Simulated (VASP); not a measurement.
# Lattice of TiAu, functional by functional, part 2 of 2

Which functional gives which lattice for TiAu? The starting structure is a computed structure from the Materials Project. The first relaxation on each setting starts from this cell expanded by 3 % in volume.

VASP 6.6.1.

Results so far: PBEsol 16.20 Å³ an atom; LDA 15.74 Å³ an atom.

## (4) Relaxation with PBE

Level of this step: PBE, spin-polarised from an antiferromagnetic start; plane waves and PAW (Au, Ti_sv) (VASP).

PBE, the usual starting point, adds the gradient of the density. This run starts from the cell of an earlier relaxation, which isn't shown; the restart sets up the plane waves anew.

File INCAR:

```
SYSTEM = TiAu
PREC = Accurate
ENCUT = 450
EDIFF = 1E-06
NELM = 100
ISMEAR = 1
SIGMA = 0.15
LREAL = .FALSE.
ALGO = Normal
GGA = PE
NBANDS = 31
ISPIN = 2
MAGMOM = 0 0 1 -1
LASPH = .TRUE.
LMAXMIX = 4
LORBIT = 11
LWAVE = .FALSE.
LCHARG = .FALSE.
KPAR = 16
IBRION = 2
NSW = 50
ISIF = 3
EDIFFG = -0.006
```

File POSCAR:

```
TiAu
1.0
    4.6778753648      0.0000000000      0.0000000000
    0.0000000000      2.9296860669      0.0000000000
    0.0000000000      0.0000000000      4.9453971448
Au Ti
2 2
Direct
    0.7500000000      0.5000000000      0.6840943157
    0.2500000000      0.5000000000      0.3159056843
    0.7500000000      0.0000000000      0.1907946468
    0.2500000000      0.0000000000      0.8092053532
```

File KPOINTS:

```
Automatic mesh
0
Gamma
8 12 8
0 0 0
```

Potentials, in the order of the species: Au and Ti_sv (PBE family, release 64).

On the command line:

```bash
$ mpirun -np 16 vasp_std
```

The program printed:

```text
[banner, memory and clock lines left out]
running   16 mpi-ranks, on    1 nodes
[...]
[... a notice as in an earlier step ...]

 LDA part: xc-table for (Slater+PW92), standard interpolation
 POSCAR, INCAR and KPOINTS ok, starting setup
[...]
entering main loop
       N       E                     dE             d eps       ncg     rms          rms(c)
DAV:   1     0.490499108002E+03    0.49050E+03   -0.21218E+04 21700   0.156E+03
DAV:   2     0.222144643919E+02   -0.46828E+03   -0.44680E+03 22946   0.458E+02
DAV:   3    -0.233778917704E+02   -0.45592E+02   -0.44113E+02 34555   0.128E+02
DAV:   4    -0.267157405033E+02   -0.33378E+01   -0.33034E+01 28754   0.302E+01
[...]
DAV:  29    -0.236292673424E+02   -0.72963E-06   -0.31311E-05 24555   0.231E-02    0.257E-03
DAV:  30    -0.236292676615E+02   -0.31901E-06   -0.11089E-05 22295   0.139E-02    0.781E-04
DAV:  31    -0.236292677921E+02   -0.13067E-06   -0.10924E-06 13654   0.643E-03
   1 F= -.23629268E+02 E0= -.23625043E+02  d E =-.236293E+02  mag=    -0.0000
[...]
reached required accuracy - stopping structural energy minimisation
```

Wall time 1.9 min (16 MPI ranks of Intel Xeon Platinum 8259CL at 2.50GHz (Skylake/Cascade Lake), shared host); peak memory 8.7 GiB.

From OUTCAR (step 4):

```text
  Total        0.0073447     -0.0228220     -0.0209769      0.0000000      0.0000000      0.0000000
  in kB        0.1736266     -0.5395022     -0.4958859      0.0000000      0.0000000      0.0000000
  external PRESSURE =      -0.2872538 kB  Pullay stress =       0.0000000 kB

 POSITION                                       TOTAL-FORCE (eV/Angst)
 -----------------------------------------------------------------------------------
      3.50841      1.46484      3.38312         0.000000     -0.000000      0.002749
      1.16947      1.46484      1.56228        -0.000000      0.000000     -0.002749
      3.50841      0.00000      0.94356         0.000000     -0.000000      0.005335
      1.16947      0.00000      4.00184        -0.000000     -0.000000     -0.005335
 -----------------------------------------------------------------------------------
    total drift:                                0.000000     -0.000000     -0.000000

  FREE ENERGIE OF THE ION-ELECTRON SYSTEM (eV)
  ---------------------------------------------------
  free  energy   TOTEN  =       -23.6292677921 eV

  energy  without entropy=      -23.6165940841  energy(sigma->0) =      -23.62504322

 magnetization (x)
# of ion       s       p       d       tot
------------------------------------------
    1        0.000   0.000   0.000   0.000
    2       -0.000  -0.000  -0.000  -0.000
    3        0.000  -0.000  -0.000  -0.000
    4       -0.000   0.000   0.000   0.000
--------------------------------------------------
tot          0.000   0.000   0.000   0.000

[... 2 parts as in an earlier step ...]

[... 2 further parts left out ...]
[key lines of the parts left out:]
E-fermi :   9.4658
```

With PBE the relaxed cell holds 16.944 Å³ an atom, +0.44 % against the starting cell, with a = 4.678 Å, b = 2.930 Å and c = 4.945 Å. That is +4.56 % from PBEsol.

## (5) Relaxation with PBEsol + D3(BJ)

D3 with Becke-Johnson damping keeps a finite attraction at short range. This run starts from the cell of an earlier relaxation, which isn't shown; the restart sets up the plane waves anew.

Edit INCAR of step 4 so:

```diff
@@ -9,3 +9,4 @@
 ALGO = Normal
-GGA = PE
+GGA = PS
+IVDW = 12
 NBANDS = 31
```

File POSCAR:

```
TiAu
1.0
    4.5826782801      0.0000000000      0.0000000000
    0.0000000000      2.7635835978      0.0000000000
    0.0000000000      0.0000000000      4.9028506088
Au Ti
2 2
Direct
    0.7500000000      0.5000000000      0.6768825200
    0.2500000000      0.5000000000      0.3231174800
    0.7500000000      0.0000000000      0.1809074530
    0.2500000000      0.0000000000      0.8190925470
```

KPOINTS is that of step 4.

On the command line:

```bash
$ mpirun -np 16 vasp_std
```

The program printed:

```text
[banner, memory and clock lines left out]
running   16 mpi-ranks, on    1 nodes
[...]
[... a notice as in an earlier step ...]

 [... a notice as in an earlier step ...]

 LDA part: xc-table for (Slater+PW92), standard interpolation
 POSCAR, INCAR and KPOINTS ok, starting setup
[...]
entering main loop
       N       E                     dE             d eps       ncg     rms          rms(c)
DAV:   1     0.493240923030E+03    0.49324E+03   -0.21152E+04 21708   0.159E+03
DAV:   2     0.189731343167E+02   -0.47427E+03   -0.45185E+03 23072   0.465E+02
DAV:   3    -0.264238090346E+02   -0.45397E+02   -0.43958E+02 34203   0.129E+02
DAV:   4    -0.295361524851E+02   -0.31123E+01   -0.30763E+01 28827   0.297E+01
[...]
DAV:  14    -0.261590787523E+02   -0.14816E-04   -0.83800E-05 38002   0.584E-02    0.131E-02
DAV:  15    -0.261590804631E+02   -0.17108E-05   -0.13196E-05 25445   0.211E-02    0.522E-03
DAV:  16    -0.261590813220E+02   -0.85883E-06   -0.31168E-06 18070   0.111E-02
   1 F= -.28877150E+02 E0= -.28873235E+02  d E =-.288772E+02  mag=     0.0000
[... from here on, the cycles between the ionic steps are left out ...]
   2 F= -.28877160E+02 E0= -.28873256E+02  d E =-.972983E-05  mag=    -0.0000
   3 F= -.28877165E+02 E0= -.28873256E+02  d E =-.141240E-04  mag=    -0.0000
   4 F= -.28877165E+02 E0= -.28873253E+02  d E =-.145640E-04  mag=    -0.0000
[...]
reached required accuracy - stopping structural energy minimisation
```

Elapsed: 2.2 min, on 16 MPI ranks; peak memory 8.3 GiB; 23 min of CPU time.

From OUTCAR (step 5):

```text
 Edisp (eV)   -2.72036

 Edisp (eV)   -2.71932

  Total      -0.00087    -0.00540     0.00516     0.00000     0.00000    -0.00000
  in kB      -0.02258    -0.13929     0.13332     0.00000     0.00000    -0.00000
  external pressure =       -0.01 kB  Pullay stress =        0.00 kB

 POSITION                                       TOTAL-FORCE (eV/Angst)
 -----------------------------------------------------------------------------------
      3.43640      1.38153      3.31836         0.000000      0.000000      0.000084
      1.14547      1.38153      1.58406        -0.000000     -0.000000     -0.000084
      3.43640      0.00000      0.88696         0.000000      0.000000      0.001884
      1.14547      0.00000      4.01547        -0.000000      0.000000     -0.001884
 -----------------------------------------------------------------------------------
    total drift:                                0.000000     -0.000000     -0.000000

  FREE ENERGIE OF THE ION-ELECTRON SYSTEM (eV)
  ---------------------------------------------------
  free  energy   TOTEN  =       -28.8771649934 eV

  energy  without entropy=      -28.8654297464  energy(sigma->0) =      -28.87325324

 magnetization (x)
# of ion       s       p       d       tot
------------------------------------------
    1        0.000   0.000  -0.000  -0.000
    2       -0.000  -0.000   0.000   0.000
    3        0.000  -0.000   0.000   0.000
    4       -0.000   0.000  -0.000  -0.000
--------------------------------------------------
tot          0.000   0.000   0.000   0.000

[... 2 parts as in an earlier step ...]

[... 2 further parts left out ...]
[key lines of the parts left out:]
E-fermi :  10.5455
```

With PBEsol + D3(BJ) the relaxed cell holds 15.516 Å³ an atom, -8.02 % against the starting cell, with a = 4.582 Å, b = 2.763 Å and c = 4.902 Å. That is -4.25 % from PBEsol.

## (6) Relaxation with r2SCAN

r2SCAN adds the kinetic-energy density, costs more than a GGA and is run with LASPH. This run starts from the cell of an earlier relaxation, which isn't shown; the restart sets up the plane waves anew.

Edit INCAR of step 5 so:

```diff
@@ -9,4 +9,4 @@
 ALGO = Normal
-GGA = PS
-IVDW = 12
+METAGGA = R2SCAN
+LASPH = .TRUE.
 NBANDS = 31
@@ -14,3 +14,2 @@
 MAGMOM = 0 0 1 -1
-LASPH = .TRUE.
 LMAXMIX = 4
```

File POSCAR:

```
TiAu
1.0
    4.6403478402      0.0000000000      0.0000000000
    0.0000000000      2.9822731914      0.0000000000
    0.0000000000      0.0000000000      4.8956329426
Au Ti
2 2
Direct
    0.7500000000      0.5000000000      0.6858679883
    0.2500000000      0.5000000000      0.3141320117
    0.7500000000      0.0000000000      0.1980666078
    0.2500000000      0.0000000000      0.8019333922
```

KPOINTS is that of step 5.

On the command line:

```bash
$ mpirun -np 16 vasp_std
```

The program printed:

```text
[banner, memory and clock lines left out]
running   16 mpi-ranks, on    1 nodes
[...]
[... a notice as in an earlier step ...]

 [... a notice as in an earlier step ...]

 LDA part: xc-table for (None), standard interpolation
 POSCAR, INCAR and KPOINTS ok, starting setup
[...]
entering main loop
       N       E                     dE             d eps       ncg     rms          rms(c)
DAV:   1     0.393586205115E+03    0.39359E+03   -0.21726E+04 21700   0.160E+03
DAV:   2    -0.935736562050E+02   -0.48716E+03   -0.46541E+03 23030   0.473E+02
DAV:   3    -0.141914524964E+03   -0.48341E+02   -0.46841E+02 35030   0.133E+02
DAV:   4    -0.145738722943E+03   -0.38242E+01   -0.37757E+01 29313   0.322E+01
[...]
DAV:  16    -0.128776901066E+03   -0.43619E-05   -0.19947E-06 19310   0.888E-03    0.373E-03
DAV:  17    -0.128776902362E+03   -0.12962E-05   -0.11634E-06 15002   0.612E-03    0.131E-03
DAV:  18    -0.128776902682E+03   -0.32071E-06   -0.25050E-07 11074   0.369E-03
   1 F= -.12877690E+03 E0= -.12877816E+03  d E =-.128777E+03  mag=     0.0000
[...]
reached required accuracy - stopping structural energy minimisation
```

Run time: 1.9 min. Hardware: 16 MPI ranks; peak memory 8.7 GiB.

From OUTCAR (step 6):

```text
  Total       -0.0028852     -0.0040370     -0.0101825      0.0000000      0.0000000     -0.0000000
  in kB       -0.0682318     -0.0954702     -0.2408002      0.0000000      0.0000000     -0.0000000
  external PRESSURE =      -0.1348341 kB  Pullay stress =       0.0000000 kB

 POSITION                                       TOTAL-FORCE (eV/Angst)
 -----------------------------------------------------------------------------------
      3.48026      1.49114      3.35776        -0.000000     -0.000000      0.005825
      1.16009      1.49114      1.53788         0.000000      0.000000     -0.005825
      3.48026      0.00000      0.96966        -0.000000     -0.000000     -0.002056
      1.16009      0.00000      3.92597        -0.000000     -0.000000      0.002056
 -----------------------------------------------------------------------------------
    total drift:                                0.000000     -0.000000     -0.000000

  FREE ENERGIE OF THE ION-ELECTRON SYSTEM (eV)
  ---------------------------------------------------
  free  energy   TOTEN  =      -128.7769026825 eV

  energy  without entropy=     -128.7806602604  energy(sigma->0) =     -128.77815521

 magnetization (x)
# of ion       s       p       d       tot
------------------------------------------
    1       -0.001   0.000  -0.007  -0.008
    2        0.001  -0.000   0.007   0.008
    3        0.017   0.020   0.729   0.766
    4       -0.017  -0.020  -0.729  -0.766
--------------------------------------------------
tot          0.000   0.000   0.000   0.000

[... 2 parts as in an earlier step ...]

[... 2 further parts left out ...]
[key lines of the parts left out:]
E-fermi :   9.4936
```

With r2SCAN the relaxed cell holds 16.937 Å³ an atom, +0.41 % against the starting cell, with a = 4.640 Å, b = 2.982 Å and c = 4.896 Å. That is +4.52 % from PBEsol.

## (7) The runs compared

| level | volume (Å³/atom) | against the starting cell (%) | a (Å) | b (Å) | c (Å) | pressure left (GPa) | core minutes |
| --- | --- | --- | --- | --- | --- | --- | --- |
| PBEsol | 16.205 | -3.94 | 4.6157 | 2.8646 | 4.9024 | -0.02 | 243.0 |
| LDA | 15.743 | -6.67 | 4.6047 | 2.7736 | 4.9308 | 0.01 | 207.0 |
| PBE | 16.944 | 0.44 | 4.6779 | 2.9297 | 4.9454 | -0.03 | 236.0 |
| PBEsol + D3(BJ) | 15.516 | -8.02 | 4.5819 | 2.7631 | 4.9024 | 0.0 | 280.0 |
| r2SCAN | 16.937 | 0.41 | 4.6403 | 2.9823 | 4.8956 | -0.01 | 381.0 |

Core minutes are wall time times ranks, summed over the relaxations behind a row (those for a bulk modulus apart), on shared hosts.

## (8) Results

| Item | Value |
| --- | --- |
| volume, PBEsol | 16.20 Å³/atom |
| volume, LDA | 15.74 Å³/atom |
| volume, PBE | 16.94 Å³/atom |
| volume, PBEsol + D3(BJ) | 15.52 Å³/atom |
| volume, r2SCAN | 16.94 Å³/atom |

Across 5 levels the volume of TiAu spans 9.2 %, from 15.52 Å³ an atom (PBEsol + D3(BJ)) to 16.94 Å³ (PBE). Adding D3(BJ) to PBEsol changes the volume by -4.3 %. Spin-orbit coupling is left out of all runs, which can matter with elements this heavy. The largest site moment differs between levels, from 0.00 to 0.77 μB, which bears on the volume too. All runs keep the symmetry of the start, so they can't find a distortion of lower symmetry. Further runs on this material are not shown.

[Lines on the potential files, build, host, timing and source positions are cut from VASP's logs without a mark.]

[Logs are printed without paths, hosts, clocks, repeated set-up lines and the standing remarks that a program may print on its own settings, such as how far it seeks lower states.]

[Hosts, paths, dates, database ids (printed as entryN), source tags and the programs' standing remarks are cut or masked in the printed files.]
